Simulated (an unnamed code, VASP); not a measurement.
# Cross-check of ZnSe (Stilleite) between VASP and the unnamed code

Wanted: the spread between two codes on one cell, functional and k mesh. The cell is taken from a series of runs on this material, whose earlier steps may have relaxed, scaled, displaced or heated it; both programs get it as it stands.

Main program and level: unnamed code; plane waves, with VASP 6.6.1 beside it; PBE.

## Step 1: The starting structure

Symmetry: Imm2, No. 44, orthorhombic system. Conventional cell: a = 3.891 Å, b = 4.054 Å, c = 5.860 Å, α = 90.00°, β = 90.00°, γ = 90.00°. Nearest to Zn lie 4 Se at 2.46 to 2.48 Å. Nearest to Se lie 4 Zn at 2.46 to 2.48 Å. Farther neighbours and most contacts between anions are not listed.

Structure file:

```cif
data_structure
_symmetry_space_group_name_H-M 'Imm2'
_symmetry_Int_Tables_number 44
_cell_length_a 3.8914
_cell_length_b 4.0544
_cell_length_c 5.8604
_cell_angle_alpha 90.000
_cell_angle_beta 90.000
_cell_angle_gamma 90.000
_cell_volume 92.46
loop_
_atom_site_label
_atom_site_type_symbol
_atom_site_symmetry_multiplicity
_atom_site_Wyckoff_symbol
_atom_site_fract_x
_atom_site_fract_y
_atom_site_fract_z
_atom_site_occupancy
Zn1 Zn 2 a 0.50000 0.50000 0.49658 1
Se1 Se 2 b 0.50000 0.00000 0.25342 1
```

## Step 2: unnamed code: zone-centre phonons, PBE

The unnamed code runs on its PAW soft_1 files.

Second derivatives magnify differences that forces hide, and they need a tight electronic threshold.

Input file input.yaml:

```yaml
crystal:
  lattice:
    - [-0.0576158208, 2.8092777347, 2.9301834611]
    - [2.8092777347, -0.0576158208, 2.9301834611]
    - [2.751661914, 2.751661914, 0.0]
  atoms:
    - { symbol: Zn, position: [0.0034174458, 0.0034174458, -0.0034174458] }
    - { symbol: Se, position: [0.7465825542, 0.7465825542, 0.7534174458] }
kpoints:
  mp_grid: { grid: [12, 12, 12] }
hamiltonian:
  xc: pbe
  pseudopotentials: { kind: paw, paw: { folder: soft_1 } }
scf:
  occupations: { method: fixed }
output:
  eigenvalues: true
phonons:
  method: dfpt
```

The run is started by

```bash
$ dft run input.yaml --threads 4 --pin off --max-ram 10240MiB --backend cpu --events-out ev --progress --plain --runs-dir out
```

Numbers of over 12 decimals in the logs are rounded to 6 here.

Output:

```text
zone centre: on kpoints.mp_grid the ground state, and the responses unless they are solved on pairs of k-points, stand on 476 of the mesh's 1728 k-points, reduced under 2 symmetry operations, with k and −k counted as one. Each operation leaves every solved displacement unchanged or reverses it
Engine: dft, aarch64-unknown-linux-gnu
Pseudopotentials: kind: paw
Pseudopotential: Zn, paw, valence charge 12, recommended cutoff 420 eV (normal), soft_1/Zn.paw
Pseudopotential: Se, paw, valence charge 16, recommended cutoff 420 eV (normal), soft_1/Se.paw
Functional definition: PBE
  parameter kappa = 0.804
  parameter beta = 0.066725
  exchange = pbe_x(kappa = kappa, mu = beta*pi^2/3)
  correlation = pbe_c(beta = beta)
Crystal: 2 atoms, lattice volume = 46.231 Å³
Basis set: ecut = 420 eV, 905 PW (Γ), exchange–correlation on 60×60×60 points (8 copies of the dense FFT grid, shifted against one another)
Bands: 18, of which v1, the nominal top of the filled ones, is band 14 counted from 1 (13 counted from 0)
Symmetry: 4 space group operations
k-points: 476 of 1728 (irreducible under 2 space group operations, time reversal used)
Non-local potential: Zn, projectors of the file, l = 0: 2, l = 1: 2, l = 2: 3, l = 3: 1
Non-local potential: Se, projectors of the file, l = 0: 2, l = 1: 2, l = 2: 3, l = 3: 1
PAW form: soft (Blöchl's): semilocal exchange-correlation on the pseudo side does not see the compensation charge
PAW one-centre angular grid: Zn, 590 points (default); XC on 64 Gauss nodes
PAW one-centre angular grid: Se, 590 points (default); XC on 64 Gauss nodes
Initial density: superposition of atomic densities (chi_scale 0.1, normalization cell, long waves kept (reshape's long-wave potential 0.00 eV rms))
Initial wavefunctions: pseudopotential atomic-orbital guess
Functional: x = pbe(κ = 0.804, μ = 0.219515), c = pbe(β = 0.066725)
SCF iter   1: F=—  HF=-8789.870020 eV  |F-HF|=—  |Δ(HF+E_count)|=         —  Δρ=6.14e-2  dr2=1.07e0  ethr=3.10e-3  ⟨swp⟩=4.3  Hψ=41083  notcnv=0  defer=789
preconditioner: auto → none  [insulator: Δε(μ)=0.867 eV  Ē_g=12.706 eV  n_scr=14 (ndim 8)  ℏωp=23.2 eV  f_vac=0.061  ε∞_Penn≈4.3]
SCF iter   2: F=—  HF=-8789.622981 eV  |F-HF|=—  |Δ(HF+E_count)|=   2.47e-1  Δρ=2.54e-2  dr2=2.02e-1  ethr=3.10e-3  ⟨swp⟩=3.0  Hψ=18903  notcnv=0  defer=927
SCF iter   3: F=—  HF=-8789.535230 eV  |F-HF|=—  |Δ(HF+E_count)|=   8.78e-2  Δρ=1.22e-2  dr2=3.64e-2  ethr=7.20e-4  ⟨swp⟩=2.0  Hψ=17146  notcnv=0  defer=920
SCF iter   4: F=—  HF=-8789.529660 eV  |F-HF|=—  |Δ(HF+E_count)|=   5.57e-3  Δρ=2.77e-3  dr2=2.06e-3  ethr=1.30e-4  ⟨swp⟩=2.0  Hψ=17166  notcnv=0  defer=927
SCF iter   5: F=—  HF=-8789.529934 eV  |F-HF|=—  |Δ(HF+E_count)|=   2.75e-4  Δρ=1.01e-3  dr2=3.10e-4  ethr=7.34e-6  ⟨swp⟩=2.0  Hψ=13813  notcnv=0  defer=952
SCF iter   6: F=—  HF=-8789.530018 eV  |F-HF|=—  |Δ(HF+E_count)|=   8.36e-5  Δρ=7.92e-5  dr2=2.26e-6  ethr=1.11e-6  ⟨swp⟩=2.0  Hψ=16184  notcnv=0  defer=952
SCF iter   7: F=—  HF=-8789.530016 eV  |F-HF|=—  |Δ(HF+E_count)|=   1.60e-6  Δρ=3.66e-5  dr2=5.24e-7  ethr=8.09e-9  ⟨swp⟩=2.0  Hψ=15232  notcnv=0  defer=35
SCF iter   8: F=—  HF=-8789.530016 eV  |F-HF|=—  |Δ(HF+E_count)|=   1.34e-7  Δρ=1.22e-5  dr2=3.73e-8  ethr=1.87e-9  ⟨swp⟩=3.0  Hψ=15202  notcnv=0  defer=52
SCF iter   9: F=—  HF=-8789.530016 eV  |F-HF|=—  |Δ(HF+E_count)|=   5.91e-9  Δρ=1.95e-6  dr2=1.18e-9  ethr=1.33e-10  ⟨swp⟩=2.0  Hψ=12262  notcnv=0  defer=50
SCF iter  10: F=-8789.530016 eV  HF=-8789.530016 eV  |F-HF|=9.09e-12  |Δ(HF+E_count)|=  7.82e-11  Δρ=2.10e-7  dr2=1.50e-11  ethr=1.00e-12  ⟨swp⟩=8.9  Hψ=55526  notcnv=0
SCF 1 converged in 10 iterations: F = -8789.530016 eV  dr2 = 1.50e-11
  greatest PAW one-centre occupation: 1.000 electrons in one spin orbital (limit 2), on the Se atom at site 1 (counted from 0), in its partial waves of l = 2
DFPT response loops at Γ: preconditioner auto → none (the input reference at scf.mixing.eps_inf says where Resta's filter doesn't serve); β = 0.50; Broyden in place of MSR1
SCF converged after 10 iterations
Free energy (F): -8789.530016 eV
Harris-Foulkes:  -8789.530016 eV  (|F-HF|=9.09e-12)
Internal energy: -8789.530016 eV  (E = F + TS)
E sigma→0 (E₀):  -8789.530016 eV
Fermi energy:    6.516688 eV
--- Per-component energies (eV) ---
  E_band       = -392.736881
  E_kinetic    = 257.855302
  E_local      = -4861.461560  (includes V_loc(G=0)·N_el)
  E_nonlocal   = 466.135067
  E_hartree    = 2247.329487
  E_xc         = -163.338981
  E_vxc        = -141.134490  (∫ρ·V_xc dr)
  E_paw        = -4028.217440  (= ΣΔE_a)
  E_vpaw       = -608.789550  (= ΣTr[D̂ρ^β])
  E_aug_tail   = -0.000612  (compensation charges beyond the density's cutoff)
  E_ewald      = -2707.831279
  E_smearing   = -0.000000  (= −TS)
  E_closure    = -0.000000  (closes the sum)
  Σ components = -8789.530016   (vs F -8789.530016, Δ=0.00e0)
--- Band table (eV; the first three rows and the last of 476) ---
  k-point 0: bands = [... 10 lower, 0.2054, 6.2065, 6.2636, 6.5167, 7.5272, 11.9077, 12.1948, 12.4163]
  k-point 1: bands = [... 10 lower, 0.2038, 5.6399, 6.1987, 6.2595, 8.1298, 12.0411, 12.1941, 12.4155]
  k-point 2: bands = [... 10 lower, 0.2006, 4.5225, 6.0333, 6.0426, 8.7514, 12.1972, 12.3657, 12.6967]
  k-point 475: bands = [... 10 lower, 0.3420, 1.4912, 4.1497, 4.5769, 9.3394, 10.2134, 16.6629, 17.4809]
--- Phonons (Γ-DFPT): 4 representative perturbations + reference, on 476 of 1728 k-points (Σ response iterations 12) ---
  k mesh reduced under 2 symmetry operations, with k and −k counted as one. Each operation leaves every solved displacement unchanged or reverses it
  ASR residual: 1.266e-4 → 0.000e0 eV/Å²; symmetrization residual: 1.308e-6 eV/Å²
  ASR residual per site (eV/Å²): 1.16e-4 1.27e-4
  Γ frequencies (cm⁻¹): 0.00 0.00 0.00 196.29 201.47 202.48
  non-analytic LO–TO correction: not included (Born effective charges unavailable; polar crystals: no LO–TO splitting at Γ)
```

It took 44 s on 4 threads of Arm Neoverse V2, shared host; peak memory 1.4 GiB.

## Step 3: VASP: zone-centre phonons, PBE

The same cell, functional and mesh now go to VASP, with its own data sets.

Lines of VASP's logs that name or quote its potential files are left out.

Input file INCAR:

```
SYSTEM = ZnSe
PREC = Accurate
ENCUT = 500
EDIFF = 1E-08
NELM = 120
ISMEAR = 0
SIGMA = 0.01
LREAL = .FALSE.
ALGO = Normal
GGA = PE
NBANDS = 15
LORBIT = 11
LWAVE = .FALSE.
LCHARG = .FALSE.
ISIF = 2
IBRION = 8
LASPH = .TRUE.
GGA_COMPAT = .FALSE.
EFERMI = MIDGAP
KPAR = 2
```

Input file POSCAR:

```
ZnSe
1.0
   -0.0576158208      2.8092777347      2.9301834611
    2.8092777347     -0.0576158208      2.9301834611
    2.7516619140      2.7516619140      0.0000000000
Zn Se
1 1
Direct
    0.0034174458      0.0034174458      0.9965825542
    0.7465825542      0.7465825542      0.7534174458
```

Input file KPOINTS:

```
Automatic mesh
0
Gamma
12 12 12
0 0 0
```

PAW data sets: Zn and Se (PBE family, release 64).

The run is started by

```bash
$ mpirun -np 2 vasp_std
```

Output:

```text
[banner, memory and clock lines left out]
running    2 mpi-ranks, on    1 nodes
 distrk:  each k-point on    1 cores,    2 groups
 distr:  one band on    1 cores,    1 groups

 POSCAR found type information on POSCAR ZnSe
 POSCAR found :  2 types and       2 ions
 LDA part: xc-table for (Slater+PW92), standard interpolation
 POSCAR, INCAR and KPOINTS ok, starting setup
 FFT: planning ... GRIDC
 FFT: planning ... GRID_SOFT
 FFT: planning ... GRID
 WAVECAR not read
 entering main loop
       N       E                     dE             d eps       ncg     rms          rms(c)
DAV:   1     0.855281744279E+02    0.85528E+02   -0.86246E+03  8408   0.133E+03
DAV:   2    -0.827775360403E+00   -0.86356E+02   -0.81483E+02  9331   0.255E+02
DAV:   3    -0.625933275168E+01   -0.54316E+01   -0.54086E+01 10213   0.630E+01
DAV:   4    -0.630485239747E+01   -0.45520E-01   -0.45514E-01 10052   0.623E+00
DAV:   5    -0.630507448009E+01   -0.22208E-03   -0.22208E-03 10801   0.398E-01    0.461E+00
DAV:   6    -0.603176448829E+01    0.27331E+00   -0.57314E-01 12497   0.251E+01    0.353E+00
DAV:   7    -0.601316817986E+01    0.18596E-01   -0.16274E-01  9597   0.373E+00    0.150E+00
DAV:   8    -0.601302120622E+01    0.14697E-03   -0.45481E-03 10741   0.659E-01    0.447E-01
DAV:   9    -0.601326956920E+01   -0.24836E-03   -0.11026E-03 10003   0.260E-01    0.680E-02
DAV:  10    -0.601336775773E+01   -0.98189E-04   -0.15688E-04 10592   0.991E-02    0.188E-02
DAV:  11    -0.601337138615E+01   -0.36284E-05   -0.29659E-05  9709   0.413E-02    0.512E-03
DAV:  12    -0.601337254546E+01   -0.11593E-05   -0.33825E-06 10717   0.114E-02    0.337E-03
DAV:  13    -0.601337259868E+01   -0.53212E-07   -0.55174E-07  9912   0.615E-03    0.725E-04
DAV:  14    -0.601337265187E+01   -0.53197E-07   -0.59341E-08 10760   0.320E-03    0.537E-04
DAV:  15    -0.601337264380E+01    0.80734E-08   -0.92123E-09  7637   0.183E-03
   1 F= -.60133726E+01 E0= -.60133726E+01  d E =0.000000E+00
 Linear response reoptimize wavefunctions to high precision
DAV:   1    -0.601337265063E+01   -0.68364E-08   -0.90061E-10  7798   0.373E-04
DAV:   2    -0.601337265064E+01   -0.54570E-11   -0.14794E-10  4984   0.120E-04
 Linear response DOF=           4
 Linear response progress:
  Degree of freedom:   1/  4
       N       E                     dE             d eps       ncg     rms          rms(c)
RMM:   1    -0.211607945801E+00   -0.21161E+00   -0.15187E-02 36405   0.196E+00
RMM:   2    -0.210064085105E+00    0.15439E-02   -0.22103E-03 41461   0.343E-01    0.800E-02
RMM:   3    -0.209760182903E+00    0.30390E-03   -0.30005E-05 47081   0.432E-02    0.487E-02
RMM:   4    -0.209342132625E+00    0.41805E-03   -0.19577E-05 48179   0.311E-02    0.261E-03
RMM:   5    -0.209351533400E+00   -0.94008E-05   -0.50388E-07 50635   0.456E-03    0.790E-04
RMM:   6    -0.209346760820E+00    0.47726E-05   -0.70683E-08 50986   0.146E-03    0.435E-04
RMM:   7    -0.209346035749E+00    0.72507E-06   -0.15688E-08 49210   0.661E-04    0.417E-05
RMM:   8    -0.209346033935E+00    0.18140E-08   -0.33772E-10 52396   0.106E-04    0.250E-05
 first order change of Fermi-energy  -0.26937E-04
 force on displaced ion       1 direction 1 :  -5.279  -0.139   0.004
 Linear response progress:
  Degree of freedom:   2/  4
       N       E                     dE             d eps       ncg     rms          rms(c)
RMM:   1    -0.211812253453E+00   -0.21181E+00   -0.16032E-02 11768   0.195E+00
RMM:   2    -0.210295135984E+00    0.15171E-02   -0.22994E-03 13373   0.342E-01    0.833E-02
RMM:   3    -0.209995250026E+00    0.29989E-03   -0.29809E-05 15092   0.438E-02    0.505E-02
RMM:   4    -0.209586140892E+00    0.40911E-03   -0.18354E-05 15435   0.303E-02    0.251E-03
RMM:   5    -0.209593000133E+00   -0.68592E-05   -0.32839E-07 15879   0.408E-03    0.111E-03
RMM:   6    -0.209592568284E+00    0.43185E-06   -0.11959E-07 15857   0.207E-03    0.365E-04
RMM:   7    -0.209590786639E+00    0.17816E-05   -0.11425E-08 15887   0.529E-04    0.127E-04
RMM:   8    -0.209590928999E+00   -0.14236E-06   -0.35166E-09 16251   0.204E-04    0.240E-05
RMM:   9    -0.209591036939E+00   -0.10794E-06   -0.39686E-10 16323   0.609E-05    0.525E-06
RMM:  10    -0.209591037139E+00   -0.19972E-09    0.44725E-11 16268   0.121E-05    0.363E-06
 first order change of Fermi-energy   0.37585E+00
 force on displaced ion       1 direction 3 :   0.000   0.000  -5.484
 Linear response progress:
  Degree of freedom:   3/  4
       N       E                     dE             d eps       ncg     rms          rms(c)
RMM:   1    -0.824075121118E-01   -0.82408E-01    0.10433E-01 63472   0.167E+00
RMM:   2    -0.818490035406E-01    0.55851E-03   -0.29899E-03 40655   0.463E-01    0.110E-01
RMM:   3    -0.820850855073E-01   -0.23608E-03   -0.13884E-04 45812   0.921E-02    0.615E-02
RMM:   4    -0.825058020097E-01   -0.42072E-03   -0.38471E-05 46127   0.443E-02    0.760E-03
RMM:   5    -0.825287551632E-01   -0.22953E-04   -0.12584E-06 46514   0.816E-03    0.419E-03
RMM:   6    -0.825195439646E-01    0.92112E-05   -0.11855E-07 46135   0.234E-03    0.138E-03
RMM:   7    -0.825179729526E-01    0.15710E-05   -0.52401E-08 46106   0.935E-04    0.201E-04
RMM:   8    -0.825200977544E-01   -0.21248E-05   -0.70897E-09 47261   0.227E-04    0.531E-05
RMM:   9    -0.825199798462E-01    0.11791E-06   -0.22360E-09 45463   0.122E-04    0.791E-06
RMM:  10    -0.825199385054E-01    0.41341E-07    0.39419E-11 47165   0.181E-05    0.594E-06
RMM:  11    -0.825199610966E-01   -0.22591E-07   -0.42375E-10 43709   0.100E-05    0.197E-06
RMM:  12    -0.825199668084E-01   -0.57118E-08   -0.11581E-10 32820   0.252E-06    0.278E-07
 first order change of Fermi-energy   0.13427E-03
 force on displaced ion       2 direction 1 :  -5.291  -0.136  -0.001
 Linear response progress:
  Degree of freedom:   4/  4
       N       E                     dE             d eps       ncg     rms          rms(c)
RMM:   1    -0.825722929248E-01   -0.82572E-01    0.10979E-01 19979   0.169E+00
RMM:   2    -0.821348567874E-01    0.43744E-03   -0.29813E-03 13309   0.454E-01    0.115E-01
RMM:   3    -0.823924625263E-01   -0.25761E-03   -0.14037E-04 14760   0.914E-02    0.637E-02
RMM:   4    -0.828334616698E-01   -0.44100E-03   -0.46814E-05 14861   0.472E-02    0.807E-03
RMM:   5    -0.828517180461E-01   -0.18256E-04   -0.17754E-06 14753   0.949E-03    0.435E-03
RMM:   6    -0.828429182307E-01    0.87998E-05   -0.18044E-07 14759   0.260E-03    0.181E-03
RMM:   7    -0.828409691935E-01    0.19490E-05   -0.53157E-08 14473   0.116E-03    0.216E-04
RMM:   8    -0.828432640363E-01   -0.22948E-05   -0.88926E-09 15202   0.282E-04    0.586E-05
RMM:   9    -0.828433746913E-01   -0.11065E-06   -0.32911E-09 14388   0.128E-04    0.178E-05
RMM:  10    -0.828431696833E-01    0.20501E-06    0.15985E-10 15294   0.321E-05    0.105E-05
RMM:  11    -0.828432209337E-01   -0.51250E-07    0.58092E-12 13697   0.123E-05    0.332E-06
RMM:  12    -0.828432360985E-01   -0.15165E-07    0.91955E-11 13245   0.470E-06    0.105E-06
RMM:  13    -0.828432347974E-01    0.13011E-08    0.25209E-10 10215   0.172E-06    0.162E-07
 first order change of Fermi-energy  -0.37531E+00
 force on displaced ion       2 direction 3 :   0.000   0.000  -5.484
 Linear response finished
```

(Part 1 of 2 ends here.)

[Lines on the potential files, build, host, timing and source positions are cut from VASP's logs without a mark.]

[Logs are printed without paths, hosts, clocks, repeated set-up lines and the standing remarks that a program may print on its own settings, such as how far it seeks lower states.]

[Hosts, paths, dates, database ids (printed as entryN), source tags and the programs' standing remarks are cut or masked in the printed files.]

[VASP runs that did not converge can be left out without a line of their own.]
